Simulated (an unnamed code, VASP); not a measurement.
## Cross-check of Na2SiO3 between VASP and the unnamed code

Wanted: the spread between two codes on one cell, functional and k mesh. The cell is taken from a series of runs on this material, whose earlier steps may have relaxed or scaled it; both programs get it as it stands.

Main program and level: unnamed code; plane waves, with VASP 6.6.1 beside it; relaxation of cell and atoms at PBE.

**1. The structure**

The structure is orthorhombic, space group Cmc2_1 (No. 36). Conventional cell: a = 10.430 Å, b = 6.020 Å, c = 4.810 Å, α = 90.00°, β = 90.00°, γ = 90.00°. Si has 4 O at 1.57 to 1.68 Å nearest. Na has 5 O at 2.26 to 2.45 Å nearest. O has 2 Si at 1.67 to 1.68 Å and 2 Na at 2.40 Å nearest. O has 1 Si at 1.57 Å and 4 Na at 2.26 to 2.45 Å nearest. Farther neighbours and most contacts between anions are not listed.

**2. The unnamed code: relaxation of cell and atoms, PBE**

The unnamed code runs on its PAW soft_1 files.

The relaxed volume is the usual yardstick between codes: its relative difference is about their pressure difference at one cell divided by the bulk modulus.

The input, input.yaml:

```yaml
crystal:
  lattice:
    - [5.215, -3.01, 0.0]
    - [5.215, 3.01, 0.0]
    - [0.0, 0.0, 4.81]
  atoms:
    - { symbol: Si, position: [0.166, 0.834, 0.563] }
    - { symbol: Si, position: [0.834, 0.166, 0.063] }
    - { symbol: Na, position: [0.505, 0.827, 0.0] }
    - { symbol: Na, position: [0.495, 0.173, 0.5] }
    - { symbol: Na, position: [0.173, 0.495, 0.0] }
    - { symbol: Na, position: [0.827, 0.505, 0.5] }
    - { symbol: O, position: [0.077, 0.923, 0.895] }
    - { symbol: O, position: [0.923, 0.077, 0.395] }
    - { symbol: O, position: [0.416, 0.844, 0.5] }
    - { symbol: O, position: [0.584, 0.156, 0.0] }
    - { symbol: O, position: [0.156, 0.584, 0.5] }
    - { symbol: O, position: [0.844, 0.416, 0.0] }
kpoints:
  mp_grid: { grid: [4, 4, 4] }
scf:
  occupations: { method: fermi_dirac, width: 0.05 }
hamiltonian:
  xc: pbe
  pseudopotentials: { kind: paw, paw: { folder: soft_1 } }
output:
  forces: true
  stress: true
relax:
  f_tol: 0.015
  max_steps: 150
  escape_saddle: false
  cell: { stress_tol: 0.1, fix: [] }
```

Started as:

```sh
> dft run input.yaml --threads 4 --pin off --max-ram 6144MiB --backend cpu --events-out ev --progress --plain --runs-dir out
```

Numbers of over 12 decimals in the logs are rounded to 6 here.

The log of the run:

```text
Engine: dft, aarch64-unknown-linux-gnu
Pseudopotentials: kind: paw
Pseudopotential: Si, paw, valence charge 4, recommended cutoff 420 eV (normal), soft_1/Si.paw
Pseudopotential: Na, paw, valence charge 9, recommended cutoff 420 eV (normal), soft_1/Na.paw
Pseudopotential: O, paw, valence charge 6, recommended cutoff 420 eV (normal), soft_1/O.paw
Functional definition: PBE
  parameter kappa = 0.804
  parameter beta = 0.066725
  exchange = pbe_x(kappa = kappa, mu = beta*pi^2/3)
  correlation = pbe_c(beta = beta)
Crystal: 12 atoms, lattice volume = 151.007 Å³
Basis set: ecut = 420 eV, 2903 PW (Γ), exchange–correlation on 90×90×72 points (8 copies of the dense FFT grid, shifted against one another)
Bands: 52, of which v1, the nominal top of the filled ones, is band 40 counted from 1 (39 counted from 0)
Symmetry: 4 space group operations
Space group: Cmc21 (ITA 36), of the structure as read, at distance tolerance 5.3e-5 Å
k-points: 21 of 64 (time reversal used)
Non-local potential: Si, projectors of the file, l = 0: 2, l = 1: 2, l = 2: 1
Non-local potential: Na, projectors of the file, l = 0: 3, l = 1: 2, l = 2: 1
Non-local potential: O, projectors of the file, l = 0: 2, l = 1: 2, l = 2: 1
PAW form: soft (Blöchl's): semilocal exchange-correlation on the pseudo side does not see the compensation charge
PAW one-centre angular grid: Si, 110 points (default); XC on 64 Gauss nodes
PAW one-centre angular grid: Na, 110 points (default); XC on 64 Gauss nodes
PAW one-centre angular grid: O, 110 points (default); XC on 64 Gauss nodes
Initial density: superposition of atomic densities (chi_scale 0.1, normalization cell, long waves kept (reshape's long-wave potential 0.17 eV rms))
Initial wavefunctions: pseudopotential atomic-orbital guess
Functional: x = pbe(κ = 0.804, μ = 0.219515), c = pbe(β = 0.066725)
SCF iter   1: F=—  HF=-10640.631662 eV  |F-HF|=—  |Δ(HF+E_count)|=         —  Δρ=9.80e-2  dr2=1.50e1  ethr=3.10e-3  ⟨swp⟩=6.3  Hψ=4490  notcnv=0  defer=19
preconditioner: auto → Resta (q_TF=auto, 2.454 Å⁻¹)  ε∞=2.9  [insulator: Δε(μ)=3.195 eV  Ē_g=15.110 eV  σ=0.050 eV  W_gap=1.00  n_scr=32 (ndim 8)  ℏωp=20.9 eV  f_vac=0.000  D(μ)=0.00/eV (n_scr^D=0)  ε∞_Penn≈2.9]
SCF iter   2: F=—  HF=-10635.743921 eV  |F-HF|=—  |Δ(HF+E_count)|=    4.89e0  Δρ=4.19e-2  dr2=3.06e0  ethr=3.10e-3  ⟨swp⟩=3.0  Hψ=2344  notcnv=0  defer=130
SCF iter   3: F=—  HF=-10634.889027 eV  |F-HF|=—  |Δ(HF+E_count)|=   8.55e-1  Δρ=1.73e-2  dr2=5.76e-1  ethr=3.10e-3  ⟨swp⟩=3.2  Hψ=2127  notcnv=0  defer=120
SCF iter   4: F=—  HF=-10634.794953 eV  |F-HF|=—  |Δ(HF+E_count)|=   9.41e-2  Δρ=6.91e-3  dr2=5.92e-2  ethr=7.20e-4  ⟨swp⟩=3.4  Hψ=1695  notcnv=0  defer=120
SCF iter   5: F=—  HF=-10634.803677 eV  |F-HF|=—  |Δ(HF+E_count)|=   8.72e-3  Δρ=1.84e-3  dr2=5.17e-3  ethr=7.40e-5  ⟨swp⟩=2.5  Hψ=1830  notcnv=0  defer=115
SCF iter   6: F=—  HF=-10634.809320 eV  |F-HF|=—  |Δ(HF+E_count)|=   5.64e-3  Δρ=1.04e-3  dr2=1.31e-3  ethr=6.46e-6  ⟨swp⟩=2.0  Hψ=1619  notcnv=0  defer=115
SCF iter   7: F=—  HF=-10634.809639 eV  |F-HF|=—  |Δ(HF+E_count)|=   3.19e-4  Δρ=2.33e-4  dr2=6.24e-5  ethr=1.64e-6  ⟨swp⟩=2.0  Hψ=1481  notcnv=0  defer=115
SCF iter   8: F=—  HF=-10634.809719 eV  |F-HF|=—  |Δ(HF+E_count)|=   7.95e-5  Δρ=3.86e-5  dr2=2.58e-6  ethr=7.80e-8  ⟨swp⟩=2.0  Hψ=1499  notcnv=0  defer=115
SCF iter   9: F=-10634.809724 eV  HF=-10634.809724 eV  |F-HF|=8.92e-8  |Δ(HF+E_count)|=   5.30e-6  Δρ=6.64e-6  dr2=5.56e-8  ethr=1.25e-10  ⟨swp⟩=4.0  Hψ=4751  notcnv=0
SCF 1 converged in 9 iterations: F = -10634.809724 eV  dr2 = 5.56e-8
  greatest PAW one-centre occupation: 0.999 electrons in one spin orbital (limit 2), on the Na atom at site 3 (counted from 0), in its partial waves of l = 0
relax step   1: F+E_penalty+E_count = -10634.80972415 eV  Δ(F+E_penalty+E_count) = +0.000e0 eV  max|allowed force component| = 2.203e0 eV/Å  Δτ_max = 0.0000 Å  P = +7.717 GPa  Ω = 151.007 Å³  (9 SCF iters, dr2 threshold 1.00e-7 eV, accepted)
[...]
relax step   7: F+E_penalty+E_count = -10635.23153709 eV  Δ(F+E_penalty+E_count) = -1.755e-2 eV  max|allowed force component| = 1.011e-2 eV/Å  Δτ_max = 0.0000 Å  P = +0.225 GPa  Ω = 158.839 Å³  stress off target by 2.69e-1 GPa  SCF on the basis re-selected at this cell (its energy is not comparable with the rows above)  (6 SCF iters)
[...]
relax step   8: F+E_penalty+E_count = -10635.23084679 eV  Δ(F+E_penalty+E_count) = +6.903e-4 eV  max|allowed force component| = 1.358e-2 eV/Å  Δτ_max = 0.0033 Å  P = -0.007 GPa  Ω = 159.557 Å³  energy of the carried Pulay correction = -1.191e-3 eV  (6 SCF iters, dr2 threshold 1.80e-7 eV, accepted)
[...]
relax step   9: F+E_penalty+E_count = -10635.23212445 eV  Δ(F+E_penalty+E_count) = -1.278e-3 eV  max|allowed force component| = 1.350e-2 eV/Å  Δτ_max = 0.0000 Å  P = -0.001 GPa  Ω = 159.557 Å³  stress off target by 4.05e-2 GPa  SCF on the basis re-selected at this cell (its energy is not comparable with the rows above)  (5 SCF iters)
basis re-selected at this cell: Δ(F+E_penalty+E_count) = -1.278e-3 eV, ΔP = +0.006 GPa vs the last step (what re-selecting the basis moved, of the pressure what is left beyond the Pulay correction that the steps carried, after the strain that the cell walked since its last selection, with what the two solves' SCF thresholds leave and, on support functions, any second-order correction that the steps lacked; it is no m [...]
SCF converged after 5 iterations
Free energy (F): -10635.232124 eV
Harris-Foulkes:  -10635.232124 eV  (|F-HF|=4.17e-9)
Internal energy: -10635.232124 eV  (E = F + TS)
E sigma→0 (E₀):  -10635.232124 eV
Fermi energy:    5.180589 eV
--- Per-component energies (eV) ---
  E_band       = -935.129262
  E_kinetic    = 1569.818848
  E_local      = -7978.881604  (includes V_loc(G=0)·N_el)
  E_nonlocal   = 1471.026259
  E_hartree    = 2753.729797
  E_xc         = -698.701699
  E_vxc        = -844.587917  (∫ρ·V_xc dr)
  E_paw        = -3174.747390  (= ΣΔE_a)
  E_vpaw       = -659.969980  (= ΣTr[D̂ρ^β])
  E_aug_tail   = 0.004937  (compensation charges beyond the density's cutoff)
  E_ewald      = -4577.481272
  E_smearing   = -0.000000  (= −TS)
  E_closure    = 0.000000  (closes the sum)
  Σ components = -10635.232124   (vs F -10635.232124, Δ=0.00e0)
--- Forces (eV/Å), atoms counted from 1 ---
  atom   1  Si     0.00000000     0.00661592    -0.00220500
  atom   2  Si     0.00000000    -0.00661592    -0.00220500
  atom   3  Na     0.00192022     0.00234691    -0.00038744
  atom   4  Na    -0.00192022    -0.00234691    -0.00038744
  atom   5  Na    -0.00192022     0.00234691    -0.00038744
  atom   6  Na     0.00192022    -0.00234691    -0.00038744
  atom   7  O      0.00000000    -0.00252793     0.00218382
  atom   8  O     -0.00000000     0.00252793     0.00218382
  atom   9  O      0.01349759    -0.00552466     0.00040477
  atom  10  O     -0.01349759     0.00552466     0.00040477
  atom  11  O     -0.01349759    -0.00552466     0.00040477
  atom  12  O      0.01349759     0.00552466     0.00040477
  max |Σ_I F_I| component: 2.70e-5 eV/Å
--- Stress (GPa, compression-positive) ---
        0.034604       0.000000       0.000000
        0.000000       0.003081       0.000000
        0.000000       0.000000      -0.040502
  P = ⅓ Tr σ = -0.0009 GPa (-0.009 kbar)
--- Relaxed structure (7 steps of the walk, 7 accepted, 2 SCFs on fresh bases) ---
  F+E_penalty+E_count = -10635.23212445 eV   max|allowed force component| = 1.350e-2 eV/Å   (the final SCF, on the basis selected at the relaxed cell)
  cell:  # Å, volume = 159.5574 Å³
    - [5.311567, -3.077741, 0.0]
    - [5.311567, 3.077741, 0.0]
    - [0.0, 0.0, 4.880140]
  atoms:
    - { symbol: Si, position: [0.157664, 0.842336, 0.550162] }
    - { symbol: Si, position: [0.842336, 0.157664, 0.050162] }
    - { symbol: Na, position: [0.503923, 0.826057, 0.015363] }
    - { symbol: Na, position: [0.496077, 0.173943, 0.515363] }
    - { symbol: Na, position: [0.173943, 0.496077, 0.015363] }
    - { symbol: Na, position: [0.826057, 0.503923, 0.515363] }
    - { symbol: O, position: [0.084129, 0.915871, 0.886212] }
    - { symbol: O, position: [0.915871, 0.084129, 0.386212] }
    - { symbol: O, position: [0.417560, 0.841624, 0.495450] }
    - { symbol: O, position: [0.582440, 0.158376, -0.00455016] }
    - { symbol: O, position: [0.158376, 0.582440, 0.495450] }
    - { symbol: O, position: [0.841624, 0.417560, -0.00455016] }
```

Run time: 47 s. Hardware: 4 threads of Arm Neoverse N1, shared host; peak memory 0.51 GiB.

Reading the cycles: dr2 is the Hartree energy of the density residual (eV), the measure of convergence; HF is the Harris–Foulkes estimate of the energy, which meets the free energy F at convergence.

(Part 1 of 2 ends here.)

[Lines on the potential files, build, host, timing and source positions are cut from VASP's logs without a mark.]

[Logs are printed without paths, hosts, clocks, repeated set-up lines and the standing remarks that a program may print on its own settings, such as how far it seeks lower states.]

[Hosts, paths, dates, database ids (printed as entryN), source tags and the programs' standing remarks are cut or masked in the printed files.]
